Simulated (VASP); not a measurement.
# EuMg: single point with LDA

The system is EuMg.

```
Eu Mg
1.0
     4.04133    0.00000    0.00000
     0.00000    4.04133    0.00000
     0.00000    0.00000    4.04133
Eu Mg
1 1
Direct
  0.50000 0.50000 0.50000
  0.00000 0.00000 0.00000
```

- Program: VASP 6.6.1
- Task: single point
- Functional: LDA
- Potentials or basis: VASP PAW PBE potentials, release 64 (Eu, Mg)
- Cutoff: 600 eV
- k mesh: 6 × 6 × 6
- Occupations: fermi-dirac, width 0.05 eV
- Spin: non-collinear spin, typed start, spin-orbit coupling
- Starting moments: [[3.984, 3.984, 3.984], [0.0, 0.0, 0.0]] μB
- Dipole correction: no
- Further INCAR settings: ALGO = Normal; EDIFF = 1e-06; NBANDS = 31

* Pressure: -3.1 GPa
* Net moment: 7.03 μB per cell
* Valence electrons inside the program's atomic spheres: Eu 14.70; Mg 0.36

Moments on the atoms (μB; x, y, z):
```
Eu  3.79 3.79 3.79
Mg  0.00 0.00 0.00
```

It took 110 s on 1 thread of Intel(R) Xeon(R) 6975P-C (Granite Rapids) (shared host), peak memory 0.38 GiB.

Caveat: the cell stands under tension; the PAW data sets were made with another functional, which shifts forces and pressure a little. The state reached can hang on the start; a lower one may exist.
